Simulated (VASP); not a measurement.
# YSi2Pd2 (I4/mmm) in VASP: single point with r2SCAN

Aim: the single point of YSi2Pd2 with r2SCAN.

All numbers are computed with VASP 6.6.1; they aren't measurements. Logs are shortened: lines on timing, memory, paths and dates and some standing lists are left out, and cuts for length are marked.

**1. The cell of the first run**

Symmetry: I4/mmm, No. 139, tetragonal system. The conventional cell has a = 4.133 Å, b = 4.133 Å, c = 9.862 Å, α = 90.00°, β = 90.00°, γ = 90.00°. Y (site symmetry 4/mmm) has 10 Si at 3.17 to 3.70 Å and 8 Pd at 3.22 Å and 4 Y at 4.13 Å within 4.2 Å. Pd (site symmetry -4m2) has 4 Si at 2.41 Å and 4 Pd at 2.92 Å and 4 Y at 3.22 Å within 3.3 Å. Si (site symmetry 4mm) has 4 Pd at 2.41 Å and 1 Si at 2.47 Å and 4 Y at 3.17 Å within 3.2 Å.

**2. Single point, r2SCAN**

File POSCAR:

```
YSi2Pd2
1.0
    0.0000000000      4.1333130000      0.0000000000
    4.1333130000      0.0000000000      0.0000000000
    2.0666560000      2.0666560000     -4.9309170000
Y Pd Si
1 2 2
Direct
    0.0000000000      0.0000000000      0.0000000000
    0.7500000000      0.2500000000      0.5000000000
    0.2500000000      0.7500000000      0.5000000000
    0.3750000000      0.3750000000      0.2500000000
    0.6250000000      0.6250000000      0.7500000000
```

File INCAR.step1:

```
PREC = Accurate
ENCUT = 520
ISMEAR = -1
SIGMA = 0.1
LREAL = F
LASPH = T
NELM = 80
NBANDS = 28
GGA = PE
ALGO = Normal
EDIFF = 1E-4
LWAVE = T
LCHARG = F
```

File INCAR.step2:

```
PREC = Accurate
ENCUT = 520
EDIFF = 1E-6
ISMEAR = -1
SIGMA = 0.1
LREAL = F
LASPH = T
NELM = 80
ALGO = Normal
ISIF = 2
LWAVE = F
LCHARG = F
METAGGA = R2SCAN
LMIXTAU = T
NBANDS = 28
ISTART = 1
```

File KPOINTS:

```
Automatic mesh
0
Gamma
  9 9 9
```

Potentials or basis: VASP PAW PBE potentials, release 64 (Y_sv, Pd, Si).

Started as:

```sh
$ cat potpaw_PBE.64/Y_sv/POTCAR potpaw_PBE.64/Pd/POTCAR potpaw_PBE.64/Si/POTCAR > POTCAR
$ cp INCAR.step1 INCAR
$ mpirun -np 1 vasp_std > vasp.out
$ cp INCAR.step2 INCAR
$ mpirun -np 1 vasp_std > vasp.out
```

OUTCAR:

```text
PREC = Accurate
   ENCUT = 520
   EDIFF = 1E-6
   ISMEAR = -1
   LREAL = F
   LASPH = T
   NELM = 80
   ISIF = 2
   METAGGA = R2SCAN
   ISTART = 1

 ion  position               nearest neighbor table
   1  0.000  0.000  0.000-   4 3.17   5 3.17   5 3.17   5 3.17   4 3.17   4 3.17   5 3.17   4 3.17
                             3 3.22   2 3.22   3 3.22   2 3.22   2 3.22   3 3.22   3 3.22   2 3.22
   2  0.750  0.250  0.500-   4 2.41   5 2.41   4 2.41   5 2.41   3 2.92   3 2.92   3 2.92   3 2.92
                             1 3.22   1 3.22   1 3.22   1 3.22
   3  0.250  0.750  0.500-   4 2.41   5 2.41   4 2.41   5 2.41   2 2.92   2 2.92   2 2.92   2 2.92
                             1 3.22   1 3.22   1 3.22   1 3.22
   4  0.375  0.375  0.250-   2 2.41   3 2.41   3 2.41   2 2.41   5 2.47   1 3.17   1 3.17   1 3.17
                             1 3.17   1 3.70
   5  0.625  0.625  0.750-   2 2.41   3 2.41   3 2.41   2 2.41   4 2.47   1 3.17   1 3.17   1 3.17
                             1 3.17   1 3.70

  LATTYP: Found a body centered tetragonal cell.
 ALAT       =     4.1333130000
 C/A-ratio  =     2.3859393179

  Lattice vectors:

 A1 = (  -2.0666560000,   2.0666570000,   4.9309170000)
 A2 = (   2.0666570000,  -2.0666560000,   4.9309170000)
 A3 = (   2.0666560000,   2.0666560000,  -4.9309170000)

Analysis of symmetry for initial positions (statically):
=====================================================================
 Subroutine PRICEL returns:
 Original cell was already a primitive cell.

 Routine SETGRP: Setting up the symmetry group for a
 body centered tetragonal supercell.

 Subroutine GETGRP returns: Found 16 space group operations
 (whereof 16 operations were pure point group operations)
 out of a pool of 16 trial point group operations.

The static configuration has the point symmetry D_4h.

Analysis of symmetry for dynamics (positions and initial velocities):
=====================================================================
 Subroutine PRICEL returns:
 Original cell was already a primitive cell.

 Routine SETGRP: Setting up the symmetry group for a
 body centered tetragonal supercell.

 Subroutine GETGRP returns: Found 16 space group operations
 (whereof 16 operations were pure point group operations)
 out of a pool of 16 trial point group operations.

The dynamic configuration has the point symmetry D_4h.

 Subroutine INISYM returns: Found 16 space group operations
 (whereof 16 operations are pure point group operations),
 and found     1 'primitive' translations

----------------------------------------------------------------------------------------

                                     Primitive cell

  volume of cell :      84.2411

  direct lattice vectors                    reciprocal lattice vectors
     0.000000000  4.133313000  0.000000000     0.000000000  0.241936674  0.101400993
     4.133313000  0.000000000  0.000000000     0.241936674  0.000000000  0.101400993
     2.066656000  2.066656000 -4.930917000     0.000000000  0.000000000 -0.202802035

  length of vectors
     4.133313000  4.133313000  5.732022026     0.262327116  0.262327116  0.202802035

  position of ions in fractional coordinates (direct lattice)
     0.000000000  0.000000000  0.000000000
     0.750000000  0.250000000  0.500000000
     0.250000000  0.750000000  0.500000000
     0.375000000  0.375000000  0.250000000
     0.625000000  0.625000000  0.750000000

  ion indices of the primitive-cell ions
   primitive index   ion index
                 1           1
                 2           2
                 3           3
                 4           4
                 5           5

----------------------------------------------------------------------------------------

 KPOINTS: Automatic mesh

Automatic generation of k-mesh.
 Grid dimensions read from file:
 generate k-points for:    9    9    9

 Generating k-lattice:

  Cartesian coordinates                     Fractional coordinates (reciprocal lattice)
     0.000000000  0.026881853  0.011266777     0.111111111  0.000000000  0.000000000
     0.026881853  0.000000000  0.011266777     0.000000000  0.111111111  0.000000000
     0.000000000  0.000000000 -0.022533559     0.000000000  0.000000000  0.111111111

  Length of vectors
     0.029147457  0.029147457  0.022533559

  Shift w.r.t. Gamma in fractional coordinates (k-lattice)
     0.000000000  0.000000000  0.000000000

 Subroutine IBZKPT returns following result:
 ===========================================

 Found     75 irreducible k-points:

 Following reciprocal coordinates:
            Coordinates               Weight
  0.000000  0.000000  0.000000      1.000000
  0.111111  0.000000  0.000000      8.000000
  0.222222  0.000000  0.000000      8.000000
  0.333333  0.000000  0.000000      8.000000
  0.444444  0.000000  0.000000      8.000000
  0.111111  0.111111  0.000000      8.000000
[... 16 lines left out ...]
 -0.333333  0.333333  0.000000      4.000000
  0.444444  0.444444  0.000000      8.000000
 [... further k-points ...]
   k-points           NKPTS =     75   k-points in BZ     NKDIM =     75   number of bands    NBANDS=     28
   number of dos      NEDOS =    301   number of ions     NIONS =      5
   total plane-waves  NPLWV =  49152
   dimension x,y,z NGX =    32 NGY =   32 NGZ =   48
   dimension x,y,z NGXF=    64 NGYF=   64 NGZF=   96
   ions per type =               1   2   2
   NGX,Y,Z   is equivalent  to a cutoff of  12.87, 12.87, 13.92 a.u.
   NGXF,Y,Z  is equivalent  to a cutoff of  25.74, 25.74, 27.84 a.u.
 SYSTEM =  unknown system
   PREC   = accura    normal or accurate (medium, high low for compatibility)
   ISTART =      1    job   : 0-new  1-cont  2-samecut
   ICHARG =      0    charge: 1-file 2-atom 10-const
   ISPIN  =      1    spin polarized calculation?
   LNONCOLLINEAR =      F non collinear calculations
   LSORBIT =      F    spin-orbit coupling
   LASPH  =      T    aspherical Exc in radial PAW
   ENCUT  =  520.0 eV  38.22 Ry    6.18 a.u.   7.69  7.69 10.66*2*pi/ulx,y,z
   NELM   =     80;   NELMIN=  2; NELMDL=  0     # of ELM steps
   EDIFF  = 0.1E-05   stopping-criterion for ELM
   LREAL  =      F    real-space projection
   EDIFFG = 0.1E-04   stopping-criterion for IOM
   NSW    =      0    number of steps for IOM
   IBRION =     -1    ionic relax: 0-MD 1-quasi-New 2-CG
   NFREE  =      0    steps in history (QN), initial steepest desc. (CG)
   ISIF   =      2    stress and relaxation
   ISYM   =      2    0-nonsym 1-usesym 2-fastsym
   POTIM  = 0.5000    time-step for ionic-motion
   TEBEG  =    0.0;   TEEND  =   0.0 temperature during run
   PSTRESS=    0.0 pullay stress
   NELECT =      39.0000    total number of electrons
   NUPDOWN=      -1.0000    fix difference up-down
   EMIN   =  10.00;   EMAX   =-10.00  energy-range for DOS
   EFERMI =   0.00;   METHOD = LEGACY
   ISMEAR =    -1;   SIGMA  =   0.10  broadening in eV -4-tet -1-fermi 0-gaus
   EFERMI_NEDOS =   21; number of points for ismear=-14 and -15
   IALGO  =     38    algorithm
   IMIX   =      4    mixing-type and parameters
     AMIX     =   0.40;   BMIX     =  1.00
     AMIX_MAG =   1.60;   BMIX_MAG =  1.00
  volume/ion in A,a.u.               =      16.85       113.70
  Fermi-wavevector in a.u.,A,eV,Ry     =   1.266451  2.393245 21.822347  1.603897
  Thomas-Fermi vector in A             =   2.399651
   LORBIT       =      0    0 simple, 1 ext, 2 COOP (PROOUT), +10 PAW based schemes
   METAGGA = R2SCAN    functional components
   LHFCALC =     F    Hartree Fock is set to
   AEXX    =    0.0000 exact exchange contribution
   IVDW    =     0    specifies the selected vdW correction
   LEPSILON=     F    determine dielectric tensor
   LRPA    =     F    only Hartree local field effects (RPA)
 non-spin polarized calculation
  energy-cutoff  :      520.00
  volume of cell :       84.24
 maximum number of plane-waves:      2283
   NGX = 15   NGY = 15   NGZ = 21

 number of electron      38.9999992 magnetization

 Free energy of the ion-electron system (eV)
  ---------------------------------------------------
  ext. energy  EPLUGINS =         0.00000000
  ---------------------------------------------------
  free energy    TOTEN  =       -88.59157214 eV

  energy without entropy =      -88.51969505  energy(sigma->0) =      -88.55563360

 E-fermi :   8.4524     XC(G=0): -12.3789

 val. band max:        8.4381987787   @ k =  -0.1111   0.0000   0.1111
 cond. band min:       8.4545920520   @ k =  -0.1111   0.3333   0.1111
 fundamental gap:      0.0163932734
 Fermi energy:         8.4523681166

 k-point     1 :       0.0000    0.0000    0.0000
  band No.  band energies     occupation
      1     -35.7567      2.00000
      2     -15.1368      2.00000
      3     -15.0585      2.00000
      4     -15.0585      2.00000
      5      -2.9448      2.00000
      6       0.0160      2.00000
[... 20 lines left out ...]
     27      13.9906      0.00000
     28      13.9906      0.00000

 k-point     2 :       0.1111    0.0000    0.0000
  band No.  band energies     occupation
      1     -35.7562      2.00000
      2     -15.1363      2.00000
      3     -15.0699      2.00000
      4     -15.0572      2.00000
      5      -2.8194      2.00000
      6       0.0169      2.00000
[... 20 lines left out ...]
     27      13.5243      0.00000
     28      13.8667      0.00000

 k-point     3 :       0.2222    0.0000    0.0000
  band No.  band energies     occupation
      1     -35.7550      2.00000
      2     -15.1351      2.00000
      3     -15.0985      2.00000
      4     -15.0538      2.00000
      5      -2.4697      2.00000
      6       0.0040      2.00000
[... 20 lines left out ...]
     27      14.2153      0.00000
     28      14.4858      0.00000

 k-point     4 :       0.3333    0.0000    0.0000
  band No.  band energies     occupation
      1     -35.7537      2.00000
      2     -15.1349      2.00000
      3     -15.1292      2.00000
      4     -15.0499      2.00000
      5      -1.9858      2.00000
      6      -0.0673      2.00000
[... 20 lines left out ...]
     27      14.1046      0.00000
     28      14.6324      0.00000

 k-point     5 :       0.4444    0.0000    0.0000
  band No.  band energies     occupation
      1     -35.7528      2.00000
      2     -15.1519      2.00000
      3     -15.1318      2.00000
      4     -15.0474      2.00000
      5      -1.5689      2.00000
      6      -0.1965      2.00000
[... 20 lines left out ...]
     27      14.3491      0.00000
     28      14.6473      0.00000

 k-point     6 :       0.1111    0.1111    0.0000
  band No.  band energies     occupation
      1     -35.7557      2.00000
      2     -15.1365      2.00000
      3     -15.0697      2.00000
      4     -15.0669      2.00000
      5      -2.6640      2.00000
      6      -0.0419      2.00000
[... 463 lines left out ...]
      5      -1.3519      2.00000
      6       0.2315      2.00000
[... 20 lines left out ...]
     27      14.1115      0.00000
     28      14.5704      0.00000

 k-point    22 :      -0.4444    0.3333   -0.0000
  band No.  band energies     occupation
      1     -35.7501      2.00000
      2     -15.1369      2.00000
      3     -15.1242      2.00000
      4     -15.1126      2.00000
      5      -1.4420      2.00000
      6       0.4357      2.00000
[... 20 lines left out ...]
     27      13.9468      0.00000
     28      14.1081      0.00000

 k-point    23 :      -0.3333    0.3333    0.0000
  band No.  band energies     occupation
      1     -35.7509      2.00000
      2     -15.1254      2.00000
      3     -15.1214      2.00000
      4     -15.1130      2.00000
      5      -1.6387      2.00000
      6       0.4677      2.00000
[... 20 lines left out ...]
     27      13.6324      0.00000
     28      13.8412      0.00000

 k-point    24 :       0.4444    0.4444    0.0000
  band No.  band energies     occupation
      1     -35.7492      2.00000
      2     -15.1342      2.00000
      3     -15.1296      2.00000
      4     -15.1227      2.00000
      5      -1.3345      2.00000
      6       0.4719      2.00000
[... 20 lines left out ...]
     27      13.6156      0.00000
     28      13.9589      0.00000

 [... further k-points ...]
[... 5 lines left out ...]
  --------------------------------------------------------------------------------------
  -------------------------------------------------------------------------------------
  Total        2.2551416      2.2551416      0.3850906      0.0000000      0.0000000      0.0000000
  in kB       42.8904028     42.8904028      7.3240144      0.0000000      0.0000007      0.0000007
  external PRESSURE =      31.0349400 kB  Pullay stress =       0.0000000 kB

 VOLUME and BASIS-vectors are now :
 -----------------------------------------------------------------------------
  energy-cutoff  :      520.00
  volume of cell :       84.24
      direct lattice vectors                 reciprocal lattice vectors
     0.000000000  4.133313000  0.000000000     0.000000000  0.241936674  0.101400993
     4.133313000  0.000000000  0.000000000     0.241936674  0.000000000  0.101400993
     2.066656000  2.066656000 -4.930917000     0.000000000  0.000000000 -0.202802035

 POSITION                                       TOTAL-FORCE (eV/Angst)
 -----------------------------------------------------------------------------------
      0.00000      0.00000      0.00000        -0.000000     -0.000000     -0.000000
      2.06666      4.13331     -2.46546        -0.000000      0.000000     -0.000000
      4.13331      2.06666     -2.46546         0.000000      0.000000     -0.000000
      2.06666      2.06666     -1.23273         0.000000      0.000000      1.314485
      4.13331      4.13331     -3.69819        -0.000000     -0.000000     -1.314485
 -----------------------------------------------------------------------------------
    total drift:                                0.000000     -0.000000     -0.000000

  FREE ENERGIE OF THE ION-ELECTRON SYSTEM (eV)
  ---------------------------------------------------
  free  energy   TOTEN  =       -88.5915721449 eV

  energy  without entropy=      -88.5196950532  energy(sigma->0) =      -88.55563360
```

Wall time 5.5 min (1 thread of Intel Xeon Platinum 8559C (Emerald Rapids), shared host); peak memory 0.36 GiB.

What came out:

```
Free energy            : -88.5916 eV
Pressure               : 3.1 GPa
Largest force          : 1.314 eV/Å
Band gap on the k mesh : zero (an odd number of electrons rules out a gap without spin polarisation)
```

Forces in eV/Å, atoms in the order of the input:
```
Y    0.000  0.000  0.000
Pd   0.000  0.000  0.000
Pd   0.000  0.000  0.000
Si   0.000  0.000  1.314
Si   0.000  0.000 -1.314
```

Levels at points of the mesh, in eV from the Fermi level:
| k point | band 17 | band 18 | band 19 | band 20 | band 21 | band 22 |
| --- | --- | --- | --- | --- | --- | --- |
| (0.00, 0.00, 0.00) | -1.65 | -1.39 | -1.39 | -0.27 | 1.79 | 1.79 |

Caveat: the cell stands under pressure; the PAW data sets were made with another functional, which shifts forces and pressure a little.
